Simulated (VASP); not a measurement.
# K8Zn7F24 (a cell with a defect) in VASP: relaxation of the atoms with PBEsol

Aim: the relaxation of the atoms of K8Zn7F24 (a cell with a defect) with PBEsol.

Everything below comes from runs of VASP 6.6.1. Logs are shortened: lines on timing, memory, paths and dates and some standing lists are left out, and cuts for length are marked.

## 1. The cell of the first run

The cell holds a defect, 39 atoms: a = 8.104 Å, b = 8.104 Å, c = 8.104 Å, α = 90.00°, β = 90.00°, γ = 90.00°.

## 2. Relaxation of the atoms, PBEsol, collinear spin

The input, INCAR:

```
SYSTEM = K8Zn7F24
ALGO = Normal ; EDIFF = 1E-7
EDIFFG = -0.03 ; ENCUT = 520
GGA = PS ; IBRION = 2
ISIF = 2 ; ISMEAR = 0
ISPIN = 2 ; LASPH = .True.
LCHARG = .False. ; LORBIT = 11
LREAL = Auto ; LWAVE = .False.
MAGMOM = 0 0 0 0 0 0 0 0 0.17 0.07 0.07 0.04 0.17 0.17 0.07 0.12 0.05 0.05 0.05 0.02 0.05 0.05 0.05 0.02 0.02 0.02 0.02 0.12 0.12 0.12 0.05 0.05 0.12 0.05 0.12 0.05 0.02 0.05 0.05 ; NCORE = 4
NELM = 150 ; NSW = 100
NUPDOWN = 2.0 ; PREC = Accurate
SIGMA = 0.01
```

The input, KPOINTS:

```
Automatic mesh
0
Gamma
  1 1 1
  0.25 0.25 0.25
```

The input, POSCAR:

```
K8Zn7F24
1.0
    8.1038289900      0.0000000000      0.0000000000
    0.0000000000      8.1038289900      0.0000000000
    0.0000000000      0.0000000000      8.1038289900
K Zn F
8 7 24
Direct
    0.0000000000      0.0000000000      0.0000000000
    0.0000000000      0.0000000000      0.5000000000
    0.0000000000      0.5000000000      0.0000000000
    0.0000000000      0.5000000000      0.5000000000
    0.5000000000      0.0000000000      0.0000000000
    0.5000000000      0.0000000000      0.5000000000
    0.5000000000      0.5000000000      0.0000000000
    0.5000000000      0.5000000000      0.5000000000
    0.2500000000      0.2500000000      0.2500000000
    0.2500000000      0.2500000000      0.7500000000
    0.2500000000      0.7500000000      0.2500000000
    0.2500000000      0.7500000000      0.7500000000
    0.7500000000      0.2500000000      0.7500000000
    0.7500000000      0.7500000000      0.2500000000
    0.7500000000      0.7500000000      0.7500000000
    0.0000000000      0.2500000000      0.2500000000
    0.2500000000      0.0000000000      0.2500000000
    0.2500000000      0.2500000000      0.0000000000
    0.0000000000      0.2500000000      0.7500000000
    0.2500000000      0.0000000000      0.7500000000
    0.2500000000      0.2500000000      0.5000000000
    0.0000000000      0.7500000000      0.2500000000
    0.2500000000      0.5000000000      0.2500000000
    0.2500000000      0.7500000000      0.0000000000
    0.0000000000      0.7500000000      0.7500000000
    0.2500000000      0.5000000000      0.7500000000
    0.2500000000      0.7500000000      0.5000000000
    0.5000000000      0.2500000000      0.2500000000
    0.7500000000      0.0000000000      0.2500000000
    0.7500000000      0.2500000000      0.0000000000
    0.5000000000      0.2500000000      0.7500000000
    0.7500000000      0.0000000000      0.7500000000
    0.7500000000      0.2500000000      0.5000000000
    0.5000000000      0.7500000000      0.2500000000
    0.7500000000      0.5000000000      0.2500000000
    0.7500000000      0.7500000000      0.0000000000
    0.5000000000      0.7500000000      0.7500000000
    0.7500000000      0.5000000000      0.7500000000
    0.7500000000      0.7500000000      0.5000000000
```

Potentials or basis: VASP PAW PBE potentials, release 64 (K_sv, Zn, F).

On the command line:

```
$ cat potpaw_PBE.64/K_sv/POTCAR potpaw_PBE.64/Zn/POTCAR potpaw_PBE.64/F/POTCAR > POTCAR
$ mpirun -np 4 vasp_std > vasp.out
```

OUTCAR:

```text
SYSTEM = K8Zn7F24
   EDIFF = 1E-7
   EDIFFG = -0.03
   ENCUT = 520
   GGA = PS
   IBRION = 2
   ISIF = 2
   ISMEAR = 0
   ISPIN = 2
   LASPH = .True.
   LORBIT = 11
   LREAL = Auto
   NELM = 150
   NSW = 100
   NUPDOWN = 2.0
   PREC = Accurate

 ion  position               nearest neighbor table
   1  0.000  0.000  0.000-
   2  0.000  0.000  0.500-
   3  0.000  0.500  0.000-
   4  0.000  0.500  0.500-
   5  0.500  0.000  0.000-
   6  0.500  0.000  0.500-
   7  0.500  0.500  0.000-
   8  0.500  0.500  0.500-
   9  0.250  0.250  0.250-  16 2.03  17 2.03  18 2.03  21 2.03  23 2.03  28 2.03
  10  0.250  0.250  0.750-  18 2.03  19 2.03  20 2.03  21 2.03  26 2.03  31 2.03
  11  0.250  0.750  0.250-  17 2.03  22 2.03  23 2.03  24 2.03  27 2.03  34 2.03
  12  0.250  0.750  0.750-  20 2.03  24 2.03  25 2.03  26 2.03  27 2.03  37 2.03
  13  0.750  0.250  0.750-  19 2.03  30 2.03  31 2.03  32 2.03  33 2.03  38 2.03
  14  0.750  0.750  0.250-  22 2.03  29 2.03  34 2.03  35 2.03  36 2.03  39 2.03
  15  0.750  0.750  0.750-  25 2.03  32 2.03  36 2.03  37 2.03  38 2.03  39 2.03
  16  0.000  0.250  0.250-   9 2.03
  17  0.250  0.000  0.250-   9 2.03  11 2.03
[... 8 lines left out ...]
  26  0.250  0.500  0.750-  10 2.03  12 2.03
  27  0.250  0.750  0.500-  11 2.03  12 2.03
  28  0.500  0.250  0.250-   9 2.03
  29  0.750  0.000  0.250-  14 2.03
  30  0.750  0.250  0.000-  13 2.03
  31  0.500  0.250  0.750-  10 2.03  13 2.03
  32  0.750  0.000  0.750-  13 2.03  15 2.03
  33  0.750  0.250  0.500-  13 2.03
  34  0.500  0.750  0.250-  11 2.03  14 2.03
  35  0.750  0.500  0.250-  14 2.03
  36  0.750  0.750  0.000-  14 2.03  15 2.03
  37  0.500  0.750  0.750-  12 2.03  15 2.03
  38  0.750  0.500  0.750-  13 2.03  15 2.03
  39  0.750  0.750  0.500-  14 2.03  15 2.03

  LATTYP: Found a simple cubic cell.
 ALAT       =     8.1038289900

  Lattice vectors:

 A1 = (   8.1038289900,   0.0000000000,   0.0000000000)
 A2 = (   0.0000000000,   8.1038289900,   0.0000000000)
 A3 = (   0.0000000000,   0.0000000000,   8.1038289900)

Analysis of symmetry for initial positions (statically):
=====================================================================
 Subroutine PRICEL returns:
 Original cell was already a primitive cell.

 Routine SETGRP: Setting up the symmetry group for a
 simple cubic supercell.

 Subroutine GETGRP returns: Found 48 space group operations
 (whereof  6 operations were pure point group operations)
 out of a pool of 48 trial point group operations.

The static configuration has the point symmetry C_3v.
 The point group associated with its full space group is O_h .

Analysis of symmetry for dynamics (positions and initial velocities):
=====================================================================
 Subroutine PRICEL returns:
 Original cell was already a primitive cell.

 Routine SETGRP: Setting up the symmetry group for a
 simple cubic supercell.

 Subroutine GETGRP returns: Found 48 space group operations
 (whereof  6 operations were pure point group operations)
 out of a pool of 48 trial point group operations.

The dynamic configuration has the point symmetry C_3v.
 The point group associated with its full space group is O_h .

Analysis of structural, dynamic, and magnetic symmetry:
=====================================================================
 Subroutine PRICEL returns:
 Original cell was already a primitive cell.

 Routine SETGRP: Setting up the symmetry group for a
 simple cubic supercell.

 Subroutine GETGRP returns: Found 48 space group operations
 (whereof  6 operations were pure point group operations)
 out of a pool of 48 trial point group operations.

The overall configuration has the point symmetry C_3v.
 The point group associated with its full space group is O_h .

 Subroutine INISYM returns: Found 48 space group operations
 (whereof  6 operations are pure point group operations),
 and found     1 'primitive' translations

----------------------------------------------------------------------------------------

                                     Primitive cell

  volume of cell :     532.1950
[... 133 lines left out ...]
   ISPIN  =      2    spin polarized calculation?
   LNONCOLLINEAR =      F non collinear calculations
   LSORBIT =      F    spin-orbit coupling
   LASPH  =      T    aspherical Exc in radial PAW
   ENCUT  =  520.0 eV  38.22 Ry    6.18 a.u.  15.07 15.07 15.07*2*pi/ulx,y,z
   NELM   =    150;   NELMIN=  2; NELMDL= -5     # of ELM steps
   EDIFF  = 0.1E-06   stopping-criterion for ELM
   LREAL  =      T    real-space projection
   EDIFFG = -.3E-01   stopping-criterion for IOM
   NSW    =    100    number of steps for IOM
   IBRION =      2    ionic relax: 0-MD 1-quasi-New 2-CG
   NFREE  =      1    steps in history (QN), initial steepest desc. (CG)
   ISIF   =      2    stress and relaxation
   ISYM   =      2    0-nonsym 1-usesym 2-fastsym
   POTIM  = 0.5000    time-step for ionic-motion
   TEBEG  =    0.0;   TEEND  =   0.0 temperature during run
   PSTRESS=    0.0 pullay stress
   NELECT =     324.0000    total number of electrons
   NUPDOWN=       2.0000    fix difference up-down
   EMIN   =  10.00;   EMAX   =-10.00  energy-range for DOS
   EFERMI =   0.00;   METHOD = LEGACY
   ISMEAR =     0;   SIGMA  =   0.01  broadening in eV -4-tet -1-fermi 0-gaus
   EFERMI_NEDOS =   21; number of points for ismear=-14 and -15
   IALGO  =     38    algorithm
   IMIX   =      4    mixing-type and parameters
     AMIX     =   0.40;   BMIX     =  1.00
     AMIX_MAG =   1.60;   BMIX_MAG =  1.00
  volume/ion in A,a.u.               =      13.65        92.09
  Fermi-wavevector in a.u.,A,eV,Ry     =   1.387500  2.621994 26.193330  1.925155
  Thomas-Fermi vector in A             =   2.511715
   LORBIT       =     11    0 simple, 1 ext, 2 COOP (PROOUT), +10 PAW based schemes
   GGA     = PS    functional components
   LHFCALC =     F    Hartree Fock is set to
   AEXX    =    0.0000 exact exchange contribution
   IVDW    =     0    specifies the selected vdW correction
   LEPSILON=     F    determine dielectric tensor
   LRPA    =     F    only Hartree local field effects (RPA)
 conjugate gradient relaxation of ions
 spin polarized calculation
 Gauss-broadening in eV      SIGMA  =   0.01
  energy-cutoff  :      520.00
  volume of cell :      532.20
 maximum number of plane-waves:     14330
 NGX is ok and might be reduce to    60
   NGX = 31   NGY = 31   NGZ = 31

--------------------------------------- Ionic step        1  -------------------------------------------

 number of electron     323.9999801 magnetization       1.9999990

 Free energy of the ion-electron system (eV)
  ---------------------------------------------------
  ext. energy  EPLUGINS =         0.00000000
  ---------------------------------------------------
  free energy    TOTEN  =      -161.40679990 eV

  energy without entropy =     -161.40679990  energy(sigma->0) =     -161.40679990

------------------------ aborting loop because EDIFF is reached ----------------------------------------

  FORCE on cell =-STRESS in cart. coord.  units (eV):
  Direction    XX          YY          ZZ          XY          YZ          ZX
  --------------------------------------------------------------------------------------
  -------------------------------------------------------------------------------------
  Total       -5.6469375     -5.6469375     -5.6469375      0.0000000      0.0000000     -0.0000000
  in kB      -17.0001501    -17.0001501    -17.0001501      0.0000000      0.0000000     -0.0000000
  external PRESSURE =     -17.0001501 kB  Pullay stress =       0.0000000 kB
[... 200 lines left out ...]
  FREE ENERGIE OF THE ION-ELECTRON SYSTEM (eV)
  ---------------------------------------------------
  free  energy   TOTEN  =      -162.4361536513 eV

  energy  without entropy=     -162.4361536513  energy(sigma->0) =     -162.43615365

[... ionic steps 4 to 9 ...]

--------------------------------------- Ionic step       10  -------------------------------------------

 number of electron     323.9999930 magnetization       2.0000011

------------------------ aborting loop because EDIFF is reached ----------------------------------------
[... 141 lines left out ...]
--------------------------------------- Ionic step       12  -------------------------------------------

 number of electron     323.9999894 magnetization       2.0000011

 Free energy of the ion-electron system (eV)
  ---------------------------------------------------
  ext. energy  EPLUGINS =         0.00000000
  ---------------------------------------------------
  free energy    TOTEN  =      -162.55492880 eV

  energy without entropy =     -162.55492880  energy(sigma->0) =     -162.55492880

 E-fermi :  -1.5698     XC(G=0):  -9.9218

 val. band max:       -1.7137231465   @ k =   0.2500   0.2500   0.2500
 cond. band min:      -1.5138712456   @ k =   0.2500   0.2500   0.2500
 fundamental gap:      0.1998519009
 Fermi energy:        -1.7080592164

 spin component 1

 k-point     1 :       0.2500    0.2500    0.2500
  band No.  band energies     occupation
      1     -27.9248      1.00000
      2     -27.9072      1.00000
      3     -27.9072      1.00000
      4     -27.9070      1.00000
      5     -27.8931      1.00000
      6     -27.8931      1.00000
[... 166 lines left out ...]
    173       7.7537      0.00000
    174       7.9684      0.00000
 Fermi energy:        -1.5697942956

 spin component 2

 k-point     1 :       0.2500    0.2500    0.2500
  band No.  band energies     occupation
      1     -27.9250      1.00000
      2     -27.9076      1.00000
      3     -27.9076      1.00000
      4     -27.9074      1.00000
      5     -27.8936      1.00000
      6     -27.8936      1.00000
[... 166 lines left out ...]
    173       7.7736      0.00000
    174       7.9746      0.00000
 [bands above 174 left out]

------------------------ aborting loop because EDIFF is reached ----------------------------------------

  FORCE on cell =-STRESS in cart. coord.  units (eV):
  Direction    XX          YY          ZZ          XY          YZ          ZX
  --------------------------------------------------------------------------------------
  -------------------------------------------------------------------------------------
  Total        0.3988005      0.3988005      0.3988005      0.0000000      0.0000000     -0.0000000
  in kB        1.2005921      1.2005921      1.2005921      0.0000000      0.0000000     -0.0000000
  external PRESSURE =       1.2005921 kB  Pullay stress =       0.0000000 kB
[... 54 lines left out ...]
  FREE ENERGIE OF THE ION-ELECTRON SYSTEM (eV)
  ---------------------------------------------------
  free  energy   TOTEN  =      -162.5549287967 eV

  energy  without entropy=     -162.5549287967  energy(sigma->0) =     -162.55492880

 reached required accuracy - stopping structural energy minimisation

 total charge

# of ion       s       p       d       tot
------------------------------------------
    1        1.953   5.574   0.023   7.550
    2        1.953   5.574   0.023   7.550
    3        1.953   5.574   0.023   7.550
    4        1.953   5.574   0.023   7.550
    5        1.953   5.574   0.023   7.550
    6        1.953   5.574   0.023   7.550
[... 31 lines left out ...]
   38        1.733   4.341   0.000   6.074
   39        1.733   4.341   0.000   6.074
--------------------------------------------------
tot         59.911 151.645  69.432 280.989

 magnetization (x)

# of ion       s       p       d       tot
------------------------------------------
    1       -0.000  -0.000  -0.000  -0.000
    2       -0.000  -0.000  -0.000  -0.000
    3       -0.000  -0.000  -0.000  -0.000
    4       -0.000  -0.000  -0.000  -0.000
    5       -0.000  -0.000  -0.000  -0.000
    6       -0.000  -0.000  -0.000  -0.000
[... 31 lines left out ...]
   38        0.000   0.041   0.000   0.041
   39        0.000   0.041   0.000   0.041
--------------------------------------------------
tot         -0.014   1.256   0.695   1.937
```

It took 13 min on 4 MPI ranks of Intel Xeon Platinum 8488C (Sapphire Rapids), shared host; peak memory 0.29 GiB.

What came out:

```yaml
Free_energy: -162.5549 eV
Energy_gained_by_relaxing: 29.4 meV/atom
Ionic_steps: 12
Pressure_after_relaxing: 0.1 GPa
Largest_force_after_relaxing: 0.012 eV/Å
Net_moment: 2.00 μB per cell
Site_moments: K -0.00; Zn +0.14, +0.06, +0.04 (each value once); F +0.11, +0.04, +0.02 (each value once) μB
Valence_electrons_inside_the_program's_atomic_spheres: K 7.55; Zn 10.76, 10.68, 10.64 (each value once); F 6.05, 6.07 (each value once)
```

Forces on the atoms (eV/Å):
```
K    0.000  0.000  0.000
K    0.000  0.000  0.000
K    0.000  0.000  0.000
K    0.000  0.000  0.000
K    0.000  0.000  0.000
K    0.000  0.000  0.000
K    0.000  0.000  0.000
K    0.000  0.000  0.000
Zn   0.000  0.000  0.000
Zn   0.000  0.000  0.000
Zn   0.000  0.000  0.000
Zn   0.000  0.000  0.000
Zn   0.000  0.000  0.000
Zn   0.000  0.000  0.000
Zn   0.000  0.000  0.000
F    0.011  0.000  0.000
F    0.000 -0.005  0.000
F    0.000  0.000 -0.005
F    0.005  0.000  0.000
F    0.000  0.012  0.000
F    0.000  0.000  0.005
F    0.005  0.000  0.000
F    0.000  0.005  0.000
F    0.000  0.000  0.012
F   -0.012  0.000  0.000
F    0.000 -0.012  0.000
F    0.000  0.000 -0.012
F   -0.011  0.000  0.000
F    0.000 -0.011  0.000
F    0.000  0.000 -0.011
F   -0.005  0.000  0.000
F    0.000 -0.005  0.000
F    0.000  0.000  0.011
F   -0.005  0.000  0.000
F    0.000  0.011  0.000
F    0.000  0.000 -0.005
F    0.012  0.000  0.000
F    0.000  0.005  0.000
F    0.000  0.000  0.005
```

The path:
```
step  energy change (eV)  largest force (eV/Å)  pressure (GPa)
   1              0.0000                1.4654           -1.70
   2             -0.6187                1.0380           -1.17
   3             -1.0294                0.4493            0.71
   4             -1.0491                0.2319            0.19
   5             -1.0513                0.2217            0.31
   6             -1.1005                0.1781            0.28
   7             -1.1118                0.1484            0.35
   8             -1.1133                0.1211            0.32
   9             -1.1291                0.0926            0.28
  10             -1.1385                0.1298            0.22
  11             -1.1396                0.1629            0.21
  12             -1.1481                0.0118            0.12
```

Final structure:
```cif
data_structure
_symmetry_space_group_name_H-M 'P 1'
_symmetry_Int_Tables_number 1
_cell_length_a 8.1038
_cell_length_b 8.1038
_cell_length_c 8.1038
_cell_angle_alpha 90.000
_cell_angle_beta 90.000
_cell_angle_gamma 90.000
_cell_volume 532.20
loop_
_atom_site_label
_atom_site_type_symbol
_atom_site_fract_x
_atom_site_fract_y
_atom_site_fract_z
_atom_site_occupancy
K1 K 0.98991 0.01009 0.01009 1
K2 K 0.98991 0.01009 0.48991 1
K3 K 0.98991 0.48991 0.01009 1
K4 K 0.98991 0.48991 0.48991 1
K5 K 0.51009 0.01009 0.01009 1
K6 K 0.51009 0.01009 0.48991 1
K7 K 0.51009 0.48991 0.01009 1
K8 K 0.51009 0.48991 0.48991 1
Zn1 Zn 0.25000 0.25000 0.25000 1
Zn2 Zn 0.25000 0.25000 0.75000 1
Zn3 Zn 0.25000 0.75000 0.25000 1
Zn4 Zn 0.25000 0.75000 0.75000 1
Zn5 Zn 0.75000 0.25000 0.75000 1
Zn6 Zn 0.75000 0.75000 0.25000 1
Zn7 Zn 0.75000 0.75000 0.75000 1
F1 F 0.02061 0.25000 0.25000 1
F2 F 0.25000 0.99682 0.25000 1
F3 F 0.25000 0.25000 0.99682 1
F4 F 0.00318 0.25000 0.75000 1
F5 F 0.25000 0.99995 0.75000 1
F6 F 0.25000 0.25000 0.50318 1
F7 F 0.00318 0.75000 0.25000 1
F8 F 0.25000 0.50318 0.25000 1
F9 F 0.25000 0.75000 0.99995 1
F10 F 0.00005 0.75000 0.75000 1
F11 F 0.25000 0.50005 0.75000 1
F12 F 0.25000 0.75000 0.50005 1
F13 F 0.47939 0.25000 0.25000 1
F14 F 0.75000 0.97939 0.25000 1
F15 F 0.75000 0.25000 0.97939 1
F16 F 0.49682 0.25000 0.75000 1
F17 F 0.75000 0.99682 0.75000 1
F18 F 0.75000 0.25000 0.52061 1
F19 F 0.49682 0.75000 0.25000 1
F20 F 0.75000 0.52061 0.25000 1
F21 F 0.75000 0.75000 0.99682 1
F22 F 0.49995 0.75000 0.75000 1
F23 F 0.75000 0.50318 0.75000 1
F24 F 0.75000 0.75000 0.50318 1
```

Caveat: the k points lie up to 0.78 Å⁻¹ apart; the PAW data sets were made with another functional, which shifts forces and pressure a little; the total moment is fixed, so each spin has its own Fermi level and the state may be an excited one.
